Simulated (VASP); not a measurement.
# NiPSe3: magnetic orders, part 2 of 3

Is NiPSe3 a ferromagnet or an antiferromagnet at this level? The start is a computed cell from the Materials Project.

VASP 6.6.1, plane waves and PAW; the level of theory is named at each step.

Still holding for the runs below: The magnetic state follows from one typed start and may not be the lowest.

So far, largest spin moment in the PAW sphere (μB): step 2 (magnetic order, 10 atoms, start order ferro) 1.47.

## Step 3: Magnetic order, 20 atoms, start order antiferro q=(0,1/2,0)

This step: PBE, DFT+U (Ni d 6 eV), spin-polarised, from moments of both signs; plane waves and PAW (Ni, P, Se) (VASP 6.6.1).

System of this step: NiPSe3. Symmetry: C2/m, No. 12, monoclinic system. The conventional cell has a = 6.160 Å, b = 10.677 Å, c = 6.932 Å, α = 90.00°, β = 107.18°, γ = 90.00°. Ni has 6 Se at 2.50 to 2.51 Å nearest. Nearest to P lie 1 P at 2.24 Å and 3 Se at 2.25 Å. Nearest to Se lie 1 P at 2.25 Å and 2 Ni at 2.50 Å. Se has 1 P at 2.25 Å and 2 Ni at 2.50 to 2.51 Å nearest. Nearest to Se lie 1 P at 2.25 Å and 2 Ni at 2.50 to 2.51 Å. Farther neighbours and most contacts between anions are not listed.

INCAR reads:

```
SYSTEM = NiPSe3
PREC = Normal
ENCUT = 350
EDIFF = 1E-06
NELM = 150
ISMEAR = -1
SIGMA = 0.1
LREAL = Auto
ALGO = Normal
GGA = PE
NBANDS = 86
ISPIN = 2
MAGMOM = 2 -2 2 -2 0 0 0 0 0 0 0 0 0 0 0 0 0 0 0 0
LDAU = .TRUE.
LDAUTYPE = 2
LDAUL = 2 -1 -1
LDAUU = 6 0 0
LDAUJ = 0 0 0
LDAUPRINT = 1
LASPH = .TRUE.
LMAXMIX = 4
LORBIT = 11
LWAVE = .FALSE.
LCHARG = .TRUE.
KPAR = 4
AMIX = 0.2
BMIX = 1E-04
AMIX_MAG = 0.8
BMIX_MAG = 1E-04
```

POSCAR reads:

```
NiPSe3
1.0
    3.0801810000     -5.3383960000      0.0000000000
    6.1603620000     10.6767920000      0.0000000000
   -2.0475230000      0.0000000000      6.6230390000
Ni P Se
4 4 12
Direct
    0.3333510000      0.3333245000      0.0000000000
    0.3333510000      0.8333245000      0.0000000000
    0.6666490000      0.1666755000      0.0000000000
    0.6666490000      0.6666755000      0.0000000000
    0.9435870000      0.4717935000      0.8307960000
    0.9435870000      0.9717935000      0.8307960000
    0.0564130000      0.0282065000      0.1692040000
    0.0564130000      0.5282065000      0.1692040000
    0.2815500000      0.1407750000      0.7688510000
    0.2815500000      0.6407750000      0.7688510000
    0.7184500000      0.3592250000      0.2311490000
    0.7184500000      0.8592250000      0.2311490000
    0.9227560000      0.2822270000      0.7689520000
    0.9227560000      0.7822270000      0.7689520000
    0.5644540000      0.4613780000      0.7689520000
    0.5644540000      0.9613780000      0.7689520000
    0.0772440000      0.2177730000      0.2310480000
    0.0772440000      0.7177730000      0.2310480000
    0.4355460000      0.0386220000      0.2310480000
    0.4355460000      0.5386220000      0.2310480000
```

KPOINTS reads:

```
Automatic mesh
0
Gamma
6 3 4
0 0 0
```

Potentials, in the order of the species: Ni, P and Se (PBE family, release 64).

Command:

```bash
> mpirun -np 4 vasp_std
```

The program printed:

```text
[banner, memory and clock lines left out]
running    4 mpi-ranks, on    1 nodes
 distrk:  each k-point on    1 cores,    4 groups
 distr:  one band on    1 cores,    1 groups

 POSCAR found type information on POSCAR NiP Se
 POSCAR found :  3 types and      20 ions
 LDA part: xc-table for (Slater+PW92), standard interpolation
|                                                                             |
|           W    W    AA    RRRRR   N    N  II  N    N   GGGG   !!!           |
|           W    W   A  A   R    R  NN   N  II  NN   N  G    G  !!!           |
|           W    W  A    A  R    R  N N  N  II  N N  N  G       !!!           |
|           W WW W  AAAAAA  RRRRR   N  N N  II  N  N N  G  GGG   !            |
|           WW  WW  A    A  R   R   N   NN  II  N   NN  G    G                |
|           W    W  A    A  R    R  N    N  II  N    N   GGGG   !!!           |
|                                                                             |
|     Your reciprocal lattice and k-lattice belong to different lattice       |
|     classes:                                                                |
|                                                                             |
|        The reciprocal lattice is triclinic,                                 |
|        whereas your k-lattice is base-centered monoclinic.                  |
|                                                                             |
|     Results are often still useful ...                                      |
|                                                                             |

 POSCAR, INCAR and KPOINTS ok, starting setup
 FFT: planning ... GRIDC
 FFT: planning ... GRID_SOFT
 FFT: planning ... GRID
 WAVECAR not read
 entering main loop
       N       E                     dE             d eps       ncg     rms          rms(c)
DAV:   1     0.838420879429E+03    0.83842E+03   -0.43050E+04 13072   0.105E+03
DAV:   2     0.353249179532E+02   -0.80310E+03   -0.76222E+03 14186   0.268E+02
DAV:   3    -0.703749342791E+02   -0.10570E+03   -0.10219E+03 15408   0.114E+02
DAV:   4    -0.747247812820E+02   -0.43498E+01   -0.42745E+01 15392   0.247E+01
DAV:   5    -0.748618215485E+02   -0.13704E+00   -0.13657E+00 16250   0.422E+00    0.266E+01
DAV:   6    -0.763587633367E+02   -0.14969E+01   -0.12378E+01 16558   0.449E+01    0.217E+01
DAV:   7    -0.768337980600E+02   -0.47503E+00   -0.30229E+00 17718   0.180E+01    0.154E+01
DAV:   8    -0.775613302940E+02   -0.72753E+00   -0.13456E+00 18656   0.105E+01    0.979E+00
DAV:   9    -0.778817595442E+02   -0.32043E+00   -0.21364E+00 16886   0.235E+01    0.407E+00
DAV:  10    -0.780967445236E+02   -0.21498E+00   -0.10775E+00 18878   0.724E+00    0.209E+00
DAV:  11    -0.780793394561E+02    0.17405E-01   -0.34106E-01 16980   0.768E+00    0.136E+00
DAV:  12    -0.780948867397E+02   -0.15547E-01   -0.52188E-02 16064   0.251E+00    0.976E-01
DAV:  13    -0.781042384574E+02   -0.93517E-02   -0.17218E-02 18224   0.186E+00    0.489E-01
DAV:  14    -0.781055723795E+02   -0.13339E-02   -0.19952E-02 19268   0.130E+00    0.132E-01
DAV:  15    -0.781067627322E+02   -0.11904E-02   -0.85534E-03 14510   0.351E-01    0.130E-01
DAV:  16    -0.781068406104E+02   -0.77878E-04   -0.22099E-04 14834   0.126E-01    0.103E-01
DAV:  17    -0.781070762831E+02   -0.23567E-03   -0.22025E-04 20176   0.182E-01    0.708E-02
DAV:  18    -0.781071499020E+02   -0.73619E-04   -0.27758E-04 19614   0.105E-01    0.353E-02
DAV:  19    -0.781071612209E+02   -0.11319E-04   -0.50741E-05 17480   0.358E-02    0.178E-02
DAV:  20    -0.781071635402E+02   -0.23193E-05   -0.61545E-06 16736   0.279E-02    0.139E-02
DAV:  21    -0.781071659814E+02   -0.24412E-05   -0.68944E-06 14332   0.221E-02    0.614E-03
DAV:  22    -0.781071674167E+02   -0.14353E-05   -0.22520E-06 10468   0.143E-02    0.504E-03
DAV:  23    -0.781071678252E+02   -0.40850E-06   -0.13814E-06  8116   0.912E-03
   1 F= -.78107168E+02 E0= -.78106095E+02  d E =-.214644E-02  mag=    -0.0000
```

Elapsed: 3.4 min, on 4 MPI ranks of Intel Xeon 6975P-C (Granite Rapids), shared host; peak memory 3.7 GiB.

From OUTCAR (step 3):

```text
  LATTYP: Found a triclinic cell.
 ALAT       =     8.5691014694
 B/A-ratio  =     0.7192442875
 C/A-ratio  =     1.2453748411
 COS(alpha) =     0.0005462260
 COS(beta)  =     0.2072905507
 COS(gamma) =     0.5998295209

 Subroutine GETGRP returns: Found  2 space group operations
 (whereof  2 operations were pure point group operations)

The static configuration has the point symmetry S_2 .

 Found     38 irreducible k-points:

   k-points           NKPTS =     38   k-points in BZ     NKDIM =     38   number of bands    NBANDS=     86

   dimension x,y,z NGX =    28 NGY =   56 NGZ =   32
   dimension x,y,z NGXF=    56 NGYF=  112 NGZF=   64

   ENCUT  =  350.0 eV  25.72 Ry    5.07 a.u.   9.40 18.80 10.57*2*pi/ulx,y,z

   NELECT =     132.0000    total number of electrons

atom =   1  type =  1  l = 2

 onsite density matrix

spin component  1

  0.9712  0.0191  0.0000  0.0000  0.0001
  0.0191  0.9865 -0.0002  0.0002 -0.0000
  0.0000 -0.0002  0.9655  0.0002 -0.0000
  0.0000  0.0002  0.0002  0.9869 -0.0192
  0.0001 -0.0000 -0.0000 -0.0192  0.9712

spin component  2

  0.7400 -0.3088 -0.0004 -0.0009  0.0004
 -0.3088  0.5014 -0.0003 -0.0011  0.0004
 -0.0004 -0.0003  0.9609 -0.0005  0.0002
 -0.0009 -0.0011 -0.0005  0.5042  0.3078
  0.0004  0.0004  0.0002  0.3078  0.7403

 occupancies and eigenvectors

  o =  0.2890  v =  0.0000  0.0000  0.0000  0.0000  0.0000  0.5214  0.7602  0.0009  0.3197 -0.2192      0.0000  0.0000  0.0000  0.0000  0.0000  0.0000  0.0000  0.0000  0.0000  0.0000
  o =  0.2933  v =  0.0000  0.0000  0.0000  0.0000  0.0000 -0.2191 -0.3198  0.0005  0.7595 -0.5224      0.0000  0.0000  0.0000  0.0000  0.0000  0.0000  0.0000  0.0000  0.0000  0.0000
  o =  0.9518  v =  0.0000  0.0000  0.0000  0.0000  0.0000  0.8245 -0.5654  0.0186  0.0065  0.0098      0.0000  0.0000  0.0000  0.0000  0.0000  0.0000  0.0000  0.0000  0.0000  0.0000
  o =  0.9519  v =  0.0000  0.0000  0.0000  0.0000  0.0000  0.0102 -0.0063 -0.0100 -0.5665 -0.8239      0.0000  0.0000  0.0000  0.0000  0.0000  0.0000  0.0000  0.0000  0.0000  0.0000
  o =  0.9582  v = -0.7654  0.5162  0.0141  0.2108  0.3210  0.0000  0.0000  0.0000  0.0000  0.0000      0.0000  0.0000  0.0000  0.0000  0.0000  0.0000  0.0000  0.0000  0.0000  0.0000
  o =  0.9583  v =  0.3159 -0.2179 -0.0164  0.5163  0.7655  0.0000  0.0000  0.0000  0.0000  0.0000      0.0000  0.0000  0.0000  0.0000  0.0000  0.0000  0.0000  0.0000  0.0000  0.0000
  o =  0.9609  v =  0.0000  0.0000  0.0000  0.0000  0.0000  0.0156 -0.0099 -0.9998  0.0064  0.0079      0.0000  0.0000  0.0000  0.0000  0.0000  0.0000  0.0000  0.0000  0.0000  0.0000
  o =  0.9655  v =  0.0192 -0.0062  0.9997  0.0011  0.0109  0.0000  0.0000  0.0000  0.0000  0.0000      0.0000  0.0000  0.0000  0.0000  0.0000  0.0000  0.0000  0.0000  0.0000  0.0000
  o =  0.9994  v = -0.5280 -0.7778  0.0071  0.2810 -0.1929  0.0000  0.0000  0.0000  0.0000  0.0000      0.0000  0.0000  0.0000  0.0000  0.0000  0.0000  0.0000  0.0000  0.0000  0.0000
  o =  0.9999  v =  0.1876  0.2846  0.0030  0.7811 -0.5232  0.0000  0.0000  0.0000  0.0000  0.0000      0.0000  0.0000  0.0000  0.0000  0.0000  0.0000  0.0000  0.0000  0.0000  0.0000

atom =   2  type =  1  l = 2

 onsite density matrix

spin component  1

spin component  2

 occupancies and eigenvectors

  o =  0.2890  v =  0.5214  0.7602  0.0009  0.3197 -0.2192  0.0000  0.0000  0.0000  0.0000  0.0000      0.0000  0.0000  0.0000  0.0000  0.0000  0.0000  0.0000  0.0000  0.0000  0.0000
  o =  0.2933  v = -0.2191 -0.3198  0.0005  0.7595 -0.5224  0.0000  0.0000  0.0000  0.0000  0.0000      0.0000  0.0000  0.0000  0.0000  0.0000  0.0000  0.0000  0.0000  0.0000  0.0000
  o =  0.9518  v =  0.8245 -0.5654  0.0186  0.0065  0.0098  0.0000  0.0000  0.0000  0.0000  0.0000      0.0000  0.0000  0.0000  0.0000  0.0000  0.0000  0.0000  0.0000  0.0000  0.0000
  o =  0.9519  v =  0.0102 -0.0063 -0.0100 -0.5665 -0.8239  0.0000  0.0000  0.0000  0.0000  0.0000      0.0000  0.0000  0.0000  0.0000  0.0000  0.0000  0.0000  0.0000  0.0000  0.0000
  o =  0.9582  v =  0.0000  0.0000  0.0000  0.0000  0.0000 -0.7654  0.5162  0.0141  0.2108  0.3210      0.0000  0.0000  0.0000  0.0000  0.0000  0.0000  0.0000  0.0000  0.0000  0.0000
  o =  0.9583  v =  0.0000  0.0000  0.0000  0.0000  0.0000  0.3159 -0.2179 -0.0164  0.5163  0.7655      0.0000  0.0000  0.0000  0.0000  0.0000  0.0000  0.0000  0.0000  0.0000  0.0000
  o =  0.9609  v =  0.0156 -0.0099 -0.9998  0.0064  0.0079  0.0000  0.0000  0.0000  0.0000  0.0000      0.0000  0.0000  0.0000  0.0000  0.0000  0.0000  0.0000  0.0000  0.0000  0.0000
  o =  0.9655  v =  0.0000  0.0000  0.0000  0.0000  0.0000  0.0192 -0.0062  0.9997  0.0011  0.0109      0.0000  0.0000  0.0000  0.0000  0.0000  0.0000  0.0000  0.0000  0.0000  0.0000
  o =  0.9994  v =  0.0000  0.0000  0.0000  0.0000  0.0000 -0.5280 -0.7778  0.0071  0.2810 -0.1929      0.0000  0.0000  0.0000  0.0000  0.0000  0.0000  0.0000  0.0000  0.0000  0.0000
  o =  0.9999  v =  0.0000  0.0000  0.0000  0.0000  0.0000  0.1876  0.2846  0.0030  0.7811 -0.5232      0.0000  0.0000  0.0000  0.0000  0.0000  0.0000  0.0000  0.0000  0.0000  0.0000

atom =   3  type =  1  l = 2

 onsite density matrix

spin component  1

spin component  2

 occupancies and eigenvectors

atom =   4  type =  1  l = 2

 onsite density matrix

spin component  1

spin component  2

 occupancies and eigenvectors

[...]
69       5.5754      0.00002
     70       5.7469      0.00000
     71       5.8017      0.00000
    ...

 k-point     2 :       0.1667    0.0000    0.0000
  band No.  band energies     occupation
    ...
     62       3.0671      1.00000
     63       3.4207      0.99998
     64       3.5023      0.99995
     65       3.5760      0.99990
     66       3.6844      0.99970
     67       5.3182      0.00027
     68       5.4769      0.00005
     69       5.5458      0.00003
     70       5.8245      0.00000
     71       5.9115      0.00000
    ...

 k-point     3 :       0.3333    0.0000    0.0000
  band No.  band energies     occupation
    ...
     62       3.0744      1.00000
     63       3.4869      0.99996
     64       3.5306      0.99994
     65       3.6261      0.99983
     66       3.6630      0.99976
     67       5.3237      0.00025
     68       5.4520      0.00007
     69       5.5323      0.00003
     70       5.7654      0.00000
     71       5.8202      0.00000
    ...

 k-point     4 :       0.5000    0.0000    0.0000
  band No.  band energies     occupation
    ...
     62       3.2090      1.00000
     63       3.4902      0.99996
     64       3.5688      0.99991
     65       3.6013      0.99987
     66       3.6493      0.99979
     67       5.3547      0.00018
     68       5.3982      0.00012
     69       5.6049      0.00002
     70       5.6326      0.00001
     71       5.8206      0.00000
    ...

  Total        4.8067008      4.3376234     11.6990567      0.0139821      0.0190362      0.0501387
  in kB       17.6788229     15.9535778     43.0285886      0.0514255      0.0700142      0.1844079
  external PRESSURE =      25.5536631 kB  Pullay stress =       0.0000000 kB

  energy-cutoff  :      350.00
  volume of cell :      435.62
      direct lattice vectors                 reciprocal lattice vectors
     3.080181000 -5.338396000  0.000000000     0.162328123 -0.093661092  0.050183996
     6.160362000 10.676792000  0.000000000     0.081164061  0.046830546  0.025091998
    -2.047523000  0.000000000  6.623039000     0.000000000  0.000000000  0.150988089

 POSITION                                       TOTAL-FORCE (eV/Angst)
 -----------------------------------------------------------------------------------
      3.08018      1.77928      0.00000        -0.013639      0.013187      0.000243
      6.16036      7.11767      0.00000        -0.013639      0.013187      0.000243
      3.08018     -1.77928      0.00000         0.013639     -0.013187     -0.000243
      6.16036      3.55912      0.00000         0.013639     -0.013187     -0.000243
      4.11176     -0.00000      5.50239        -0.045367      0.002539      0.596318
      7.19194      5.33840      5.50239        -0.045367      0.002539      0.596318
      0.00108      0.00000      1.12064         0.045367     -0.002539     -0.596318
      3.08126      5.33840      1.12064         0.045367     -0.002539     -0.596318
      0.16021     -0.00000      5.09213        -0.470998     -0.008112     -0.674029
      3.24039      5.33840      5.09213        -0.470998     -0.008112     -0.674029
      3.95263      0.00000      1.53091         0.470998      0.008112      0.674029
      7.03281      5.33840      1.53091         0.470998      0.008112      0.674029
      3.00643     -1.91276      5.09280         0.244791      0.414183     -0.651869
      6.08661      3.42564      5.09280         0.244791      0.414183     -0.651869
      3.00643      1.91276      5.09280         0.234175     -0.411733     -0.651325
      6.08661      7.25115      5.09280         0.234175     -0.411733     -0.651325
      1.10641      1.91276      1.53024        -0.244791     -0.414183      0.651869
      4.18659      7.25115      1.53024        -0.244791     -0.414183      0.651869
      1.10641     -1.91276      1.53024        -0.234175      0.411733      0.651325
      4.18659      3.42564      1.53024        -0.234175      0.411733      0.651325
 -----------------------------------------------------------------------------------
    total drift:                                0.000000      0.000000     -0.000000

  FREE ENERGIE OF THE ION-ELECTRON SYSTEM (eV)
  ---------------------------------------------------
  free  energy   TOTEN  =       -78.1071678252 eV

  energy  without entropy=      -78.1050213880  energy(sigma->0) =      -78.10609461

 total charge
# of ion       s       p       d       tot
------------------------------------------
    1        0.388   0.429   8.303   9.120
    2        0.388   0.429   8.303   9.120
    3        0.388   0.429   8.303   9.120
    4        0.388   0.429   8.303   9.120
    5        1.028   1.368   0.000   2.396
    6        1.028   1.368   0.000   2.396
    7        1.028   1.368   0.000   2.396
    8        1.028   1.368   0.000   2.396
    9        1.483   2.309   0.049   3.841
   10        1.483   2.309   0.049   3.841
   11        1.483   2.309   0.049   3.841
   12        1.483   2.309   0.049   3.841
   13        1.484   2.307   0.049   3.839
   14        1.484   2.307   0.049   3.839
   15        1.484   2.307   0.048   3.840
   16        1.484   2.307   0.048   3.840
   17        1.484   2.307   0.049   3.839
   18        1.484   2.307   0.049   3.839
   19        1.484   2.307   0.048   3.840
   20        1.484   2.307   0.048   3.840
--------------------------------------------------
tot         23.474  34.878  33.793  92.144

 magnetization (x)
# of ion       s       p       d       tot
------------------------------------------
    1        0.004  -0.001   1.434   1.437
    2       -0.004   0.001  -1.434  -1.437
    3        0.004  -0.001   1.434   1.437
    4       -0.004   0.001  -1.434  -1.437
    5        0.000  -0.000   0.000  -0.000
    6       -0.000   0.000   0.000   0.000
    7        0.000  -0.000   0.000  -0.000
    8       -0.000   0.000   0.000   0.000
    9        0.008   0.055   0.001   0.064
   10       -0.008  -0.055  -0.001  -0.064
   11        0.008   0.055   0.001   0.064
   12       -0.008  -0.055  -0.001  -0.064
   13        0.007   0.058   0.001   0.066
   14       -0.007  -0.058  -0.001  -0.066
   15        0.000   0.000   0.000   0.000
   16       -0.000  -0.000  -0.000  -0.000
   17        0.007   0.058   0.001   0.066
   18       -0.007  -0.058  -0.001  -0.066
   19        0.000   0.000   0.000   0.000
   20       -0.000  -0.000  -0.000  -0.000
--------------------------------------------------
tot          0.000   0.000   0.000   0.000

[... 6 further parts left out ...]
[key lines of the parts left out:]
E-fermi :   4.4950
```

Numbers from this step:

```
electronic cycles              : 23
electrons                      : 132
free energy (TOTEN)            : -78.1072 eV
energy at zero smearing        : -78.1061 eV
Fermi energy                   : 4.495 eV
gap on the k-mesh              : 1.266 eV
least direct gap on the k-mesh : 1.274 eV
```

Spin moment in the PAW sphere by atom:

| atom | spin moment in the PAW sphere (μB) |
| --- | --- |
| Ni1 | 1.44 |
| Ni2 | -1.44 |
| Ni3 | 1.44 |
| Ni4 | -1.44 |
| P5 | 0.00 |
| P6 | 0.00 |
| P7 | 0.00 |
| P8 | 0.00 |
| Se9 | 0.06 |
| Se10 | -0.06 |
| Se11 | 0.06 |
| Se12 | -0.06 |
| Se13 | 0.07 |
| Se14 | -0.07 |
| Se15 | 0.00 |
| Se16 | 0.00 |
| Se17 | 0.07 |
| Se18 | -0.07 |
| Se19 | 0.00 |
| Se20 | 0.00 |

Force by atom:

| atom | x (eV/Å) | y (eV/Å) | z (eV/Å) | size |
| --- | --- | --- | --- | --- |
| Ni1 | -0.014 | 0.013 | 0.000 | 0.019 |
| Ni2 | -0.014 | 0.013 | 0.000 | 0.019 |
| Ni3 | 0.014 | -0.013 | 0.000 | 0.019 |
| Ni4 | 0.014 | -0.013 | 0.000 | 0.019 |
| P5 | -0.045 | 0.003 | 0.596 | 0.598 |
| P6 | -0.045 | 0.003 | 0.596 | 0.598 |
| P7 | 0.045 | -0.003 | -0.596 | 0.598 |
| P8 | 0.045 | -0.003 | -0.596 | 0.598 |
| Se9 | -0.471 | -0.008 | -0.674 | 0.822 |
| Se10 | -0.471 | -0.008 | -0.674 | 0.822 |
| Se11 | 0.471 | 0.008 | 0.674 | 0.822 |
| Se12 | 0.471 | 0.008 | 0.674 | 0.822 |
| Se13 | 0.245 | 0.414 | -0.652 | 0.810 |
| Se14 | 0.245 | 0.414 | -0.652 | 0.810 |
| Se15 | 0.234 | -0.412 | -0.651 | 0.805 |
| Se16 | 0.234 | -0.412 | -0.651 | 0.805 |
| Se17 | -0.245 | -0.414 | 0.652 | 0.810 |
| Se18 | -0.245 | -0.414 | 0.652 | 0.810 |
| Se19 | -0.234 | 0.412 | 0.651 | 0.805 |
| Se20 | -0.234 | 0.412 | 0.651 | 0.805 |

Spin density in the bc plane at fractional x = 0.056, with atoms of P and Se within 0.2 Å of it.

Ten even steps from '0' (-3.64 × 1e-2 e/Å³) to '9' (3.53 × 1e-2 e/Å³), each cell a mean:
```
44555544444555555555545555555444455
44555544444676555555444555554334455
44555554445786555555444455553223455
54556554446887555455434455542123445
55566655457887654444433445431123445
65666655567876554444333444432223455
55666555556665554444334444443334455
55555555555555554444444444444444455
55555555555555554444444444444444555
55555555555555555554444444444444445
44555555555555555555444444444444444
44555566655555555555444433445544444
44556666654555555555444333455544444
44565544454455555554344555455544444
45554444555455555554455555445544444
55444688865455555455554211245554445
54445799854445555555543100345555445
54455677544445555555544323455555455
54455555444455555555544445555544455
```
Columns run along b (12.3 Å), rows up along c (6.9 Å). Atoms in or near the plane, at fractional coordinates: P at (0.03, 0.17), P at (0.53, 0.17), Se at (0.22, 0.23), Se at (0.72, 0.23).

[end of part 2 of 3]

[Lines on the potential files, build, host, timing and source positions are cut from VASP's logs without a mark.]

[Logs are printed without paths, hosts, clocks, repeated set-up lines and the standing remarks that a program may print on its own settings, such as how far it seeks lower states.]

[Hosts, paths, dates, database ids (printed as entryN), source tags and the programs' standing remarks are cut or masked in the printed files.]

[Runs that stopped without an error message from VASP are left out.]

[In band tables of VASP the shares of atoms and orbitals are scaled to a sum of 1 inside the atoms' spheres.]
